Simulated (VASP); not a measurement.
# ZnSe (Stilleite): the band gap up a ladder of functionals, part 3 of 6

Aim: the band gap of ZnSe (Stilleite) at many levels of theory on one cell, with the cost of each. LASPH is on for some levels and off for others; the table marks which. The start is a cell from a database of measured crystal structures.

VASP 6.6.1, plane waves and PAW; the level of theory is named at each step.

Still holding for the runs below: Spin-orbit coupling is off here; it would split degenerate levels, and it lifts a valence top of Se p states by about 0.1 eV.

So far, least gap on mesh and path (eV): step 2 (bands, level LDA, k 4×4×4) 1.05; step 3 (bands, level PBE, k 4×4×4) 1.28; step 4 (bands, level r2SCAN, k 4×4×4) 1.86; step 5 (bands, level TB-mBJ, k 4×4×4) 2.80; step 6 (bands, level SCAN, k 4×4×4) 1.76.

## Step 7: Starting orbitals for the hybrid

This step: PBE; plane waves and PAW (Zn, Se) (VASP 6.6.1).

A hybrid converges badly from random orbitals, so a cheap semilocal run writes a WAVECAR on the same mesh first.

INCAR reads:

```
SYSTEM = ZnSe
PREC = Accurate
ENCUT = 400
EDIFF = 1E-05
NELM = 100
ISMEAR = 0
SIGMA = 0.02
LREAL = .FALSE.
ALGO = Normal
GGA = PE
NBANDS = 15
LORBIT = 11
LWAVE = .TRUE.
LCHARG = .FALSE.
KPAR = 4
```

POSCAR reads:

```
ZnSe
1.0
    0.0000000000      2.8338000000      2.8338000000
    2.8338000000      0.0000000000      2.8338000000
    2.8338000000      2.8338000000      0.0000000000
Zn Se
1 1
Direct
    0.0000000000      0.0000000000      0.0000000000
    0.2500000000      0.2500000000      0.2500000000
```

KPOINTS reads:

```
Automatic mesh
0
Gamma
4 4 4
0 0 0
```

The projector-augmented-wave data sets are Zn and Se (PBE family, release 64).

Run with:

```sh
mpirun -np 4 vasp_std
```

Numbers of over 12 decimals in the logs are rounded to 6 here.

The program printed:

```text
[... set-up lines as in an earlier step ...]
 entering main loop
       N       E                     dE             d eps       ncg     rms          rms(c)
DAV:   1     0.741932330957E+02    0.74193E+02   -0.78272E+03   240   0.117E+03
DAV:   2    -0.201723554355E+01   -0.76210E+02   -0.72049E+02   275   0.225E+02
DAV:   3    -0.622800603716E+01   -0.42108E+01   -0.41956E+01   296   0.547E+01
DAV:   4    -0.625636611445E+01   -0.28360E-01   -0.28358E-01   296   0.499E+00
DAV:   5    -0.625650378155E+01   -0.13767E-03   -0.13767E-03   310   0.309E-01    0.478E+00
DAV:   6    -0.596970603200E+01    0.28680E+00   -0.57747E-01   351   0.250E+01    0.365E+00
DAV:   7    -0.594917342311E+01    0.20533E-01   -0.18277E-01   261   0.376E+00    0.154E+00
DAV:   8    -0.594944671131E+01   -0.27329E-03   -0.48213E-03   321   0.651E-01    0.475E-01
DAV:   9    -0.594980369434E+01   -0.35698E-03   -0.11660E-03   261   0.268E-01    0.707E-02
DAV:  10    -0.594991504548E+01   -0.11135E-03   -0.16894E-04   297   0.108E-01    0.189E-02
DAV:  11    -0.594992389291E+01   -0.88474E-05   -0.36221E-05   254   0.541E-02
   1 F= -.59499239E+01 E0= -.59499239E+01  d E =-.229695E-25
 writing wavefunctions
```

Elapsed: 3.2 s, on 4 MPI ranks of Intel Xeon Platinum 8488C (Sapphire Rapids), shared host; peak memory 0.52 GiB; 6.7 s of CPU time.

OUTCAR, selected parts (step 7):

```text
   k-points           NKPTS =      8   k-points in BZ     NKDIM =      8   number of bands    NBANDS=     15

   NELECT =      18.0000    total number of electrons

 E-fermi :   1.7884

 k-point     1 :       0.0000    0.0000    0.0000
  band No.  band energies     occupation
    ...
      5      -4.5631      2.00000
      6      -4.5631      2.00000
      7       1.6448      2.00000
      8       1.6448      2.00000
      9       1.6448      2.00000
     10       2.9201      0.00000
     11       7.4208      0.00000
     12       7.4208      0.00000
     13       7.4208      0.00000
     14      11.5563      0.00000
    ...

  Total        0.7124155      0.7124155      0.7124155     -0.0000000      0.0000000      0.0000000
  in kB       25.0787787     25.0787787     25.0787787     -0.0000000      0.0000000      0.0000000
  external PRESSURE =      25.0787787 kB  Pullay stress =       0.0000000 kB

  FREE ENERGIE OF THE ION-ELECTRON SYSTEM (eV)
  ---------------------------------------------------
  free  energy   TOTEN  =        -5.9499238929 eV

  energy  without entropy=       -5.9499238929  energy(sigma->0) =       -5.94992389

[... 9 parts as in an earlier step ...]

[... 8 further parts left out ...]
```

The gap is read on the k-mesh alone, so it is an upper bound where the band edges lie off the mesh.

A gap read on the k-mesh alone can miss the band edges.

Numbers from this step:

```
SCF cycles                     : 11
bands                          : 15
free energy (TOTEN)            : -5.950 eV
Fermi energy                   : 1.788 eV
pressure                       : 2.508 GPa
gap on the k-mesh              : 1.275 eV
least direct gap on the k-mesh : 1.275 eV
```

## Step 8: Bands with HSE06, k 4×4×4

This step: HSE06; plane waves and PAW (Zn, Se) (VASP 6.6.1).

HSE06 mixes in a quarter of exact exchange at short range, at far higher cost; in semiconductors this cures much of the gap error, while metals seldom gain.

INCAR reads:

```
SYSTEM = ZnSe
PREC = Accurate
ENCUT = 400
EDIFF = 1E-06
NELM = 100
ISMEAR = 0
SIGMA = 0.02
LREAL = .FALSE.
ALGO = Normal
LHFCALC = .TRUE.
AEXX = 0.25
GGA = PE
HFSCREEN = 0.2
LASPH = .TRUE.
NBANDS = 15
PRECFOCK = Fast
LORBIT = 11
LWAVE = .FALSE.
LCHARG = .FALSE.
KPAR = 4
```

POSCAR is that of step 7.

KPOINTS is that of step 7.

KPOINTS_OPT reads:

```
Line mode
6
Line-mode
Reciprocal
  0.00000000   0.00000000   0.00000000 GAMMA
  0.50000000   0.00000000   0.50000000 X

  0.50000000   0.00000000   0.50000000 X
  0.50000000   0.25000000   0.75000000 W

  0.50000000   0.25000000   0.75000000 W
  0.37500000   0.37500000   0.75000000 K

  0.37500000   0.37500000   0.75000000 K
  0.00000000   0.00000000   0.00000000 GAMMA

  0.00000000   0.00000000   0.00000000 GAMMA
  0.50000000   0.50000000   0.50000000 L

  0.50000000   0.50000000   0.50000000 L
  0.62500000   0.25000000   0.62500000 U

  0.62500000   0.25000000   0.62500000 U
  0.50000000   0.25000000   0.75000000 W

  0.50000000   0.25000000   0.75000000 W
  0.50000000   0.50000000   0.50000000 L

  0.50000000   0.50000000   0.50000000 L
  0.37500000   0.37500000   0.75000000 K

  0.62500000   0.25000000   0.62500000 U
  0.50000000   0.00000000   0.50000000 X
```

The run starts from files that an earlier step left in the folder.

Run with:

```sh
mpirun -np 4 vasp_std
```

The program printed:

```text
[banner, memory and clock lines left out]
running    4 mpi-ranks, on    1 nodes
[...]
LDA part: xc-table for (Slater+PW92), standard interpolation
 found WAVECAR, reading the header
 POSCAR, INCAR and KPOINTS ok, starting setup
[...]
reading WAVECAR
 the WAVECAR file was read successfully
 initial charge from wavefunction
 entering main loop
       N       E                     dE             d eps       ncg     rms          rms(c)
DAV:   1    -0.741301521849E+01   -0.74130E+01   -0.68146E-01   329   0.238E+01    0.215E+00
DAV:   2    -0.739257964196E+01    0.20436E-01   -0.16722E-01   275   0.816E+00    0.113E+00
DAV:   3    -0.739278581656E+01   -0.20617E-03   -0.17649E-02   296   0.207E+00    0.704E-01
DAV:   4    -0.739249204257E+01    0.29377E-03   -0.13959E-03   254   0.437E-01    0.410E-01
[...]
DAV:   8    -0.739233777109E+01    0.43845E-05   -0.15498E-06   254   0.100E-02    0.386E-02
DAV:   9    -0.739233606599E+01    0.17051E-05   -0.55686E-07   176   0.594E-03    0.208E-02
DAV:  10    -0.739233550474E+01    0.56125E-06   -0.25435E-07   148   0.414E-03
   1 F= -.73923355E+01 E0= -.73923355E+01  d E =-.350473E-34
 Start KPOINTS_OPT (optional k-point list driver)
k-point batch [1-8\60]
       N       E                     dE             ncg
DAV:   1     0.794145774744E+01   -0.28975E+04      240
DAV:   2    -0.766504407240E+03   -0.77445E+03      268
DAV:   3    -0.818598244305E+03   -0.52094E+02      275
DAV:   4    -0.819370675403E+03   -0.77243E+00      310
DAV:   5    -0.819375572096E+03   -0.48967E-02      317
DAV:   6    -0.819375606434E+03   -0.34338E-04      317
DAV:   7    -0.819375606768E+03   -0.33356E-06      239
[...]
k-point batch [57-60\60]
       N       E                     dE             ncg
DAV:   1     0.206494702130E+04   -0.24542E+04      120
DAV:   2     0.167985701697E+04   -0.38509E+03      134
DAV:   3     0.165557402621E+04   -0.24283E+02      148
DAV:   4     0.165522269211E+04   -0.35133E+00      155
DAV:   5     0.165522054650E+04   -0.21456E-02      169
DAV:   6     0.165522053302E+04   -0.13476E-04      162
DAV:   7     0.165522053291E+04   -0.11365E-06      123
```

Elapsed: 1.9 min, on 4 MPI ranks; peak memory 0.96 GiB; 7.3 min of CPU time.

From OUTCAR (step 8):

```text
 POSITION                                       TOTAL-FORCE (eV/Angst)
 -----------------------------------------------------------------------------------
      0.00000      0.00000      0.00000         0.000000      0.000000      0.000000
      1.41690      1.41690      1.41690        -0.000000     -0.000000     -0.000000
 -----------------------------------------------------------------------------------
    total drift:                                0.000175      0.000169      0.000092

  FREE ENERGIE OF THE ION-ELECTRON SYSTEM (eV)
  ---------------------------------------------------
  free  energy   TOTEN  =        -7.3923355047 eV

  energy  without entropy=       -7.3923355047  energy(sigma->0) =       -7.39233550

[... 1 part as in an earlier step ...]

[... 2 further parts left out ...]
[key lines of the parts left out:]
E-fermi :   1.1306
```

The k-mesh is coarse for exact exchange; levels may shift by about 0.1 eV on a finer one.

The electronic bands at the labelled points (eV, zero at the valence-band top; v1 is the highest filled band, c1 the lowest empty one):

```
          point     v4     v3     v2     v1    c1    c2     c3     c4
              Γ  -7.86   0.00   0.00   0.00  2.45  6.96   6.96   6.96
0.40 of the way  -7.85  -2.34  -0.96  -0.96  4.82  5.45   8.59   8.59
              X  -7.63  -5.13  -2.31  -2.31  3.88  4.52  12.21  12.84
0.40 of the way  -7.59  -5.07  -2.55  -2.48  4.49  5.12  11.10  11.19
              W  -7.52  -4.92  -2.99  -2.77  6.46  6.91   8.23   8.79
0.60 of the way  -7.54  -4.96  -3.23  -2.16  5.10  6.81   9.42   9.86
              K  -7.55  -4.98  -3.29  -1.89  4.59  6.78  10.31  10.64
0.60 of the way  -7.85  -2.84  -1.27  -0.31  4.59  6.77   7.59   7.97
              Γ  -7.86   0.00   0.00   0.00  2.45  6.96   6.96   6.96
0.40 of the way  -7.86  -2.46  -0.36  -0.36  3.83  7.25   7.51   7.51
              L  -7.68  -5.53  -0.91  -0.91  3.68  7.51   7.51   9.77
0.40 of the way  -7.64  -5.35  -1.94  -1.18  4.69  6.91   8.23   9.84
              U  -7.55  -4.98  -3.29  -1.89  4.59  6.78  10.31  10.64
0.40 of the way  -7.54  -4.96  -3.23  -2.16  5.10  6.81   9.42   9.86
              W  -7.52  -4.92  -2.99  -2.77  6.46  6.91   8.23   8.79
0.60 of the way  -7.63  -5.29  -2.14  -1.32  5.00  6.70   8.47   9.83
              L  -7.68  -5.53  -0.91  -0.91  3.68  7.51   7.51   9.77
0.40 of the way  -7.64  -5.35  -1.94  -1.18  4.69  6.91   8.23   9.84
              K  -7.55  -4.98  -3.29  -1.89  4.59  6.78  10.31  10.64
      jump to U  -7.55  -4.98  -3.29  -1.89  4.59  6.78  10.31  10.64
0.40 of the way  -7.59  -5.07  -2.85  -2.15  4.27  5.41  11.15  11.71
              X  -7.63  -5.13  -2.31  -2.31  3.88  4.52  12.21  12.84
```

Of the projections kept (Zn, Se), the largest for each band there; the rest of the weight can lie on other orbitals:

```
point       v4       v3       v2       v1       c1       c2       c3       c4
    Γ  Zn 1.00  Se 0.81  Se 0.81  Se 0.81  Zn 0.53  Zn 0.72  Zn 0.72  Zn 0.72
    X  Zn 0.96  Zn 0.54  Se 0.77  Se 0.77  Zn 0.63  Zn 0.67  Se 0.79  Zn 0.52
    W  Zn 0.96  Zn 0.50  Se 0.71  Se 0.75  Se 0.70  Se 0.52  Zn 0.66  Zn 0.51
    K  Zn 0.96  Zn 0.51  Se 0.73  Se 0.77  Zn 0.65  Se 0.57  Se 0.67  Se 0.52
    Γ  Zn 1.00  Se 0.81  Se 0.81  Se 0.81  Zn 0.53  Zn 0.72  Zn 0.72  Zn 0.72
    L  Zn 0.98  Se 0.58  Se 0.78  Se 0.78  Zn 0.65  Zn 0.64  Zn 0.64  Se 0.76
```

The electronic bands as a text plot (rows in eV, shown from -8.0 to 7.0 only):

```
    6.7 |+++         +++++    +++++++       +  ++++++++   +  +
    6.0 |           +++                          + ++         +
    5.4 |   +++    ++  +  ++++                  +
    4.8 |   ++++++++    ++    ++            ++++     ++   ++++ ++
    4.2 |      ++++                   ++   +           + +    +++
    3.5 | ++                    +    +  +++             +
    2.9 |                          ++
    2.3 |+                       ++
    1.7 |
    1.0 |
    0.4 |
   -0.2 |***                  ********
   -0.8 | ***               **     ** ******           ***
   -1.5 |    **           **  ***          ****      *** ****
   -2.1 |   *  ****     **  **              *  **  ****   *  ****
   -2.7 |          *****      **     *       *   ** *      *   *
   -3.3 |             ******                  **** *        ***
   -3.9 |    **             **        **
   -4.6 |      **         **
   -5.2 |        *********              *  ************* ********
   -5.8 |                                **             *
   -6.4 |
   -7.1 |
   -7.7 |********************************************************
         Γ       X    W  K        Γ      L     U  W     L   K|U X
```

The gap is 2.45 eV, direct at Γ. Against LDA that is +1.40 eV; this run took 10 times the core time, on fewer points of the path.

(Part 3 of 6 ends here.)

[Lines on the potential files, build, host, timing and source positions are cut from VASP's logs without a mark.]

[Logs are printed without paths, hosts, clocks, repeated set-up lines and the standing remarks that a program may print on its own settings, such as how far it seeks lower states.]

[Hosts, paths, dates, database ids (printed as entryN), source tags and the programs' standing remarks are cut or masked in the printed files.]

[A measured line is paired with the nearest computed mode of its activity, which favours agreement.]

[In band tables of VASP the shares of atoms and orbitals are scaled to a sum of 1 inside the atoms' spheres.]
